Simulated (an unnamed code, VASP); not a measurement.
## Cross-check of GeSe between VASP and the unnamed code

One calculation is typed for both programs; each brings its own data sets. How far apart do they land? Of the first pair: The structure shown is the start of the unnamed-code relaxation below; VASP solves that cell, so the two are compared at the walk's first step.

Method: plane waves, with VASP 6.6.1 beside it; PBE with D3(BJ), in the unnamed code.

## (1) The starting structure

It takes space group Pnma (No. 62, orthorhombic). Conventional cell: a = 11.007 Å, b = 3.922 Å, c = 4.297 Å, α = 90.00°, β = 90.00°, γ = 90.00°. Nearest to Ge lie 3 Se at 2.58 to 2.60 Å. Se has 3 Ge at 2.58 to 2.60 Å nearest. Farther neighbours and most contacts between anions are not listed.

## (2) the unnamed code: relaxation, PBE with D3(BJ)

The unnamed code runs on its PAW soft_1 files.

The two programs are compared at the cell with which this relaxation starts, whose forces are those of its first step.

Input file input.yaml:

```yaml
crystal:
  lattice:
    - [11.0072591053, 0.0, 0.0]
    - [0.0, 3.9221488419, 0.0]
    - [0.0, 0.0, 4.2973267802]
  atoms:
    - { symbol: Ge, position: [0.1246778691, 0.75, 0.8912346117] }
    - { symbol: Ge, position: [0.6246778691, 0.75, 0.6087653883] }
    - { symbol: Ge, position: [0.3753221309, 0.25, 0.3912346117] }
    - { symbol: Ge, position: [0.8753221309, 0.25, 0.1087653883] }
    - { symbol: Se, position: [0.8553269606, 0.75, 0.503119013] }
    - { symbol: Se, position: [0.3553269606, 0.75, -0.003119013] }
    - { symbol: Se, position: [0.6446730394, 0.25, 1.003119013] }
    - { symbol: Se, position: [0.1446730394, 0.25, 0.496880987] }
kpoints:
  mp_grid: { grid: [4, 8, 8] }
hamiltonian:
  xc: pbe
  dispersion: d3bj
  pseudopotentials: { kind: paw, paw: { folder: soft_1 } }
scf:
  occupations: { method: gaussian, width: 0.02 }
output:
  forces: true
  stress: true
  eigenvalues: true
relax:
  adjacent_minimum: "off"
  f_tol: 0.001
  max_steps: 60
  cell: { stress_tol: 0.01, fix: [c, angles] }
```

Run with:

```sh
dft run input.yaml --threads 8 --pin off --max-ram 16384MiB --backend cpu --events-out ev --progress --plain --runs-dir out
```

Numbers of over 12 decimals in the logs are rounded to 6 here.

What it wrote:

```text
Engine: dft, aarch64-unknown-linux-gnu
Pseudopotentials: kind: paw
Pseudopotential: Ge, paw, valence charge 14, recommended cutoff 420 eV (normal), soft_1/Ge.paw
Pseudopotential: Se, paw, valence charge 16, recommended cutoff 420 eV (normal), soft_1/Se.paw
Functional definition: PBE
  parameter kappa = 0.804
  parameter beta = 0.066725
  exchange = pbe_x(kappa = kappa, mu = beta*pi^2/3)
  correlation = pbe_c(beta = beta)
Crystal: 8 atoms, lattice volume = 185.525 Å³
Basis set: ecut = 420 eV, 3631 PW (Γ), exchange–correlation on 150×54×60 points (8 copies of the dense FFT grid, shifted against one another)
Bands: 72, of which v1, the nominal top of the filled ones, is band 60 counted from 1 (59 counted from 0)
Symmetry: 8 space group operations
Space group: Pnma (ITA 62), of the structure as read, at distance tolerance 5.7e-5 Å
k-points: 75 of 256
Non-local potential: Ge, projectors of the file, l = 0: 2, l = 1: 2, l = 2: 3, l = 3: 1
Non-local potential: Se, projectors of the file, l = 0: 2, l = 1: 2, l = 2: 3, l = 3: 1
PAW form: soft (Blöchl's): semilocal exchange-correlation on the pseudo side does not see the compensation charge
PAW one-centre angular grid: Ge, 590 points (default); XC on 64 Gauss nodes
PAW one-centre angular grid: Se, 590 points (default); XC on 64 Gauss nodes
Initial density: superposition of atomic densities (chi_scale 0.1, normalization cell, long waves kept (reshape's long-wave potential 0.02 eV rms))
Initial wavefunctions: pseudopotential atomic-orbital guess
Functional: x = pbe(κ = 0.804, μ = 0.219515), c = pbe(β = 0.066725)
SCF iter   1: F=—  HF=-39061.867187 eV  |F-HF|=—  |Δ(HF+E_count)|=         —  Δρ=3.59e-2  dr2=3.11e0  ethr=3.10e-3  ⟨swp⟩=6.2  Hψ=17559  notcnv=0
preconditioner: auto → Resta (q_TF=auto, 2.537 Å⁻¹)  ε∞=4.6  [insulator: Δε(μ)=0.225 eV  Ē_g=9.033 eV  σ=0.020 eV  W_gap=1.00  n_scr=56 (ndim 8)  ℏωp=17.2 eV  f_vac=0.000  D(μ)=0.00/eV (n_scr^D=0)  ε∞_Penn≈4.6]
SCF iter   2: F=—  HF=-39061.192161 eV  |F-HF|=—  |Δ(HF+E_count)|=   6.75e-1  Δρ=1.86e-2  dr2=8.57e-1  ethr=2.59e-3  ⟨swp⟩=2.0  Hψ=6683  notcnv=0  defer=442
SCF iter   3: F=—  HF=-39060.973151 eV  |F-HF|=—  |Δ(HF+E_count)|=   2.19e-1  Δρ=3.63e-3  dr2=3.22e-2  ethr=7.14e-4  ⟨swp⟩=3.6  Hψ=8528  notcnv=0  defer=442
SCF iter   4: F=—  HF=-39060.951819 eV  |F-HF|=—  |Δ(HF+E_count)|=   2.13e-2  Δρ=1.59e-3  dr2=4.70e-3  ethr=2.68e-5  ⟨swp⟩=3.0  Hψ=9069  notcnv=0  defer=442
SCF iter   5: F=—  HF=-39060.953863 eV  |F-HF|=—  |Δ(HF+E_count)|=   2.04e-3  Δρ=2.97e-4  dr2=2.16e-4  ethr=3.92e-6  ⟨swp⟩=3.0  Hψ=8416  notcnv=0  defer=442
SCF iter   6: F=—  HF=-39060.953959 eV  |F-HF|=—  |Δ(HF+E_count)|=   9.61e-5  Δρ=1.14e-4  dr2=2.28e-5  ethr=1.80e-7  ⟨swp⟩=2.0  Hψ=9458  notcnv=0  defer=442
SCF iter   7: F=—  HF=-39060.953983 eV  |F-HF|=—  |Δ(HF+E_count)|=   2.37e-5  Δρ=3.61e-5  dr2=2.57e-6  ethr=1.90e-8  ⟨swp⟩=2.0  Hψ=9896  notcnv=0  defer=442
SCF iter   8: F=—  HF=-39060.953985 eV  |F-HF|=—  |Δ(HF+E_count)|=   2.09e-6  Δρ=1.01e-5  dr2=1.60e-7  ethr=2.14e-9  ⟨swp⟩=2.0  Hψ=9458  notcnv=0  defer=442
SCF iter   9: F=-39060.953985 eV  HF=-39060.953985 eV  |F-HF|=6.12e-9  |Δ(HF+E_count)|=   2.63e-7  Δρ=1.69e-6  dr2=5.03e-9  ethr=8.33e-11  ⟨swp⟩=9.9  Hψ=21439  notcnv=0
[...]
SCF 10 converged in 8 iterations: F = -39060.959510 eV  dr2 = 6.45e-14
relax step  10: F+E_penalty+E_count = -39060.95950998 eV  Δ(F+E_penalty+E_count) = -1.977e-4 eV  max|allowed force component| = 7.713e-5 eV/Å  Δτ_max = 0.0000 Å  P = +0.321 GPa  Ω = 187.140 Å³  fix = [c, alpha, beta, gamma]  reactions: c +0.966 GPa  stress off target by 1.84e-3 GPa on what of the cell is left free  SCF on the basis re-selected at this cell (its energy is not comparable with the rows above)  (8 SCF iters)
basis re-selected at this cell: Δ(F+E_penalty+E_count) = -1.977e-4 eV, ΔP = -0.000 GPa vs the last step (what re-selecting the basis moved, of the pressure what is left beyond the Pulay correction that the steps carried, after the strain that the cell walked since its last selection, with what the two solves' SCF thresholds leave and, on support functions, any second-order correction that the steps lacked; it is no m [...]
dispersion: the relaxed geometry stands within reach of a switch of an atom's C6, across which e_disp changes (each atom's share, over what another start of this relaxation can change, by strains that relax.cell.fix and crystal.periodic leave, which move a neighbour at the mean distance by 0.05 Å at the most, and each atom moved with its periodic images by 0.025 Å at the most, and none along a coordinate that relax.constraints holds: site 0 (Ge), some 0.03 eV, crossed with nearer neighbours; site 1 (Ge), some 0.03 eV, crossed with nearer neighbours; site 2 (Ge), some 0.03 eV, crossed with nearer neighbours; [rest of the remark cut]
SCF converged after 8 iterations
Free energy (F): -39060.959510 eV
Harris-Foulkes:  -39060.959510 eV  (|F-HF|=0.00e0)
Internal energy: -39060.959510 eV  (E = F + TS)
E sigma→0 (E₀):  -39060.959510 eV
Fermi energy:    8.491371 eV
--- Per-component energies (eV) ---
  E_band       = -2133.180272
  E_kinetic    = 805.144723
  E_local      = -18898.106101  (includes V_loc(G=0)·N_el)
  E_nonlocal   = -566.884975
  E_hartree    = 9510.633915
  E_xc         = -627.995889
  E_vxc        = -621.733415  (∫ρ·V_xc dr)
  E_paw        = -16547.921360  (= ΣΔE_a)
  E_vpaw       = -1872.866911  (= ΣTr[D̂ρ^β])
  E_aug_tail   = -0.001437  (compensation charges beyond the density's cutoff)
  E_ewald      = -12732.963409
  E_disp       = -2.864976  (pairwise vdW)
  E_smearing   = -0.000000  (= −TS)
  E_closure    = 0.000000  (closes the sum)
  Σ components = -39060.959510   (vs F -39060.959510, Δ=0.00e0)
--- Forces (eV/Å), atoms counted from 1 ---
  atom   1  Ge    -0.00000858     0.00000000    -0.00007367
  atom   2  Ge    -0.00000858     0.00000000     0.00007367
  atom   3  Ge     0.00000858     0.00000000    -0.00007367
  atom   4  Ge     0.00000858     0.00000000     0.00007367
  atom   5  Se     0.00001015     0.00000000    -0.00007713
  atom   6  Se     0.00001015     0.00000000     0.00007713
  atom   7  Se    -0.00001015     0.00000000    -0.00007713
  atom   8  Se    -0.00001015     0.00000000     0.00007713
  max |Σ_I F_I| component: 3.39e-21 eV/Å
--- Stress (GPa, compression-positive) ---
        0.000022       0.000000       0.000000
        0.000000      -0.001844       0.000000
        0.000000       0.000000       0.965800
  P = ⅓ Tr σ = 0.3213 GPa (3.213 kbar)
--- Band table (eV; the first three rows and the last of 75) ---
  k-point 0: bands = [... 56 lower, 6.5993, 6.9268, 7.4193, 7.8291, 8.8024, 10.8343, 10.8808, 10.9288, ... 8 higher]
  k-point 1: bands = [... 56 lower, 6.6210, 7.2117, 7.2179, 7.8076, 8.7950, 10.4954, 10.8764, 10.9849, ... 8 higher]
  k-point 2: bands = [... 56 lower, 6.8094, 7.1348, 7.6233, 7.8184, 9.0314, 9.6438, 10.1657, 10.5059, ... 8 higher]
  k-point 74: bands = [... 56 lower, 6.5957, 6.5957, 6.5957, 6.5957, 10.7568, 10.7568, 10.7568, 10.7568, ... 8 higher]
--- Relaxed structure (9 steps of the walk, 7 accepted, 1 SCFs on fresh bases) ---
  F+E_penalty+E_count = -39060.95950998 eV   max|allowed force component| = 7.713e-5 eV/Å   (the final SCF, on the basis selected at the relaxed cell)
  cell:  # Å, volume = 187.1403 Å³
    - [11.032944, 0.0, 0.0]
    - [0.0, 3.947094, 0.0]
    - [0.0, 0.0, 4.2973267802]
  atoms:
    - { symbol: Ge, position: [0.125521, 0.750000, 0.893903] }
    - { symbol: Ge, position: [0.625521, 0.750000, 0.606097] }
    - { symbol: Ge, position: [0.374479, 0.25, 0.393903] }
    - { symbol: Ge, position: [0.874479, 0.25, 0.106097] }
    - { symbol: Se, position: [0.855727, 0.750000, 0.503760] }
    - { symbol: Se, position: [0.355727, 0.750000, -0.00376027] }
    - { symbol: Se, position: [0.644273, 0.25, 1.003760] }
    - { symbol: Se, position: [0.144273, 0.25, 0.496240] }
```

The job ended after 3 min (8 threads of Arm Neoverse N1, shared host; peak memory 1.4 GiB).

Reading the cycles: dr2 is the Hartree energy of the density residual (eV), the measure of convergence; HF is the Harris–Foulkes estimate of the energy, which meets the free energy F at convergence.

## (3) VASP: single point, PBE with D3(BJ), start cell, pair 1

The same cell, functional, mesh and smearing now go to VASP, with its own data sets.

Lines of VASP's logs that name or quote its potential files are left out.

Input file INCAR:

```
SYSTEM = GeSe
PREC = Accurate
ENCUT = 410
EDIFF = 1E-06
NELM = 120
ISMEAR = 0
SIGMA = 0.02
LREAL = .FALSE.
ALGO = Normal
GGA = PE
IVDW = 12
NBANDS = 49
LORBIT = 11
LWAVE = .FALSE.
LCHARG = .FALSE.
ISIF = 2
LASPH = .TRUE.
GGA_COMPAT = .FALSE.
EFERMI = MIDGAP
KPAR = 2
```

Input file POSCAR:

```
GeSe
1.0
   11.0072590000      0.0000000000      0.0000000000
    0.0000000000      3.9221490000      0.0000000000
    0.0000000000      0.0000000000      4.2973270000
Ge Se
4 4
Direct
    0.1246779057      0.7500000637      0.8912344813
    0.6246778603      0.7500000637      0.6087654023
    0.3753221397      0.2499999363      0.3912345977
    0.8753220943      0.2499999363      0.1087652860
    0.8553269256      0.7500000637      0.5031190319
    0.3553269710      0.7500000637      0.9968810845
    0.6446730290      0.2499999363      0.0031189155
    0.1446730744      0.2499999363      0.4968809681
```

Input file KPOINTS:

```
Automatic mesh
0
Gamma
4 8 8
0 0 0
```

PAW data sets: Ge_d and Se (PBE family, release 64).

Run with:

```sh
mpirun -np 2 vasp_std
```

What it wrote:

```text
[banner, memory and clock lines left out]
running    2 mpi-ranks, on    1 nodes
 distrk:  each k-point on    1 cores,    2 groups
 distr:  one band on    1 cores,    1 groups

 POSCAR found type information on POSCAR GeSe
 POSCAR found :  2 types and       8 ions
 LDA part: xc-table for (Slater+PW92), standard interpolation
 POSCAR, INCAR and KPOINTS ok, starting setup
 FFT: planning ... GRIDC
 FFT: planning ... GRID_SOFT
 FFT: planning ... GRID
 WAVECAR not read
 entering main loop
       N       E                     dE             d eps       ncg     rms          rms(c)
DAV:   1     0.828626565331E+03    0.82863E+03   -0.32177E+04  9316   0.306E+03
DAV:   2     0.126194781242E+03   -0.70243E+03   -0.67428E+03  7358   0.851E+02
DAV:   3    -0.224899767285E+02   -0.14868E+03   -0.14206E+03  8560   0.208E+02
DAV:   4    -0.338365644085E+02   -0.11347E+02   -0.11170E+02  8810   0.645E+01
DAV:   5    -0.341784358729E+02   -0.34187E+00   -0.34078E+00  8475   0.115E+01    0.666E+00
DAV:   6    -0.338315301036E+02    0.34691E+00   -0.67825E-01 10251   0.443E+00    0.413E+00
DAV:   7    -0.338244506036E+02    0.70795E-02   -0.29183E-01  9250   0.195E+00    0.112E+00
DAV:   8    -0.338217320525E+02    0.27186E-02   -0.31665E-02  9810   0.134E+00    0.214E-01
DAV:   9    -0.338221105176E+02   -0.37847E-03   -0.41636E-03  8822   0.490E-01    0.781E-02
DAV:  10    -0.338221623178E+02   -0.51800E-04   -0.34778E-04  8544   0.940E-02    0.329E-02
DAV:  11    -0.338221933854E+02   -0.31068E-04   -0.60887E-05  9665   0.546E-02    0.120E-02
DAV:  12    -0.338221885128E+02    0.48725E-05   -0.12503E-05  7780   0.190E-02    0.320E-03
DAV:  13    -0.338221888387E+02   -0.32589E-06   -0.24824E-06  6286   0.854E-03
   1 F= -.36691944E+02 E0= -.36691944E+02  d E =-.157113E-92
```

(Continued in part 2 of 2.)

[Lines on the potential files, build, host, timing and source positions are cut from VASP's logs without a mark.]

[Logs are printed without paths, hosts, clocks, repeated set-up lines and the standing remarks that a program may print on its own settings, such as how far it seeks lower states.]

[Hosts, paths, dates, database ids (printed as entryN), source tags and the programs' standing remarks are cut or masked in the printed files.]

[VASP runs that did not converge can be left out without a line of their own.]
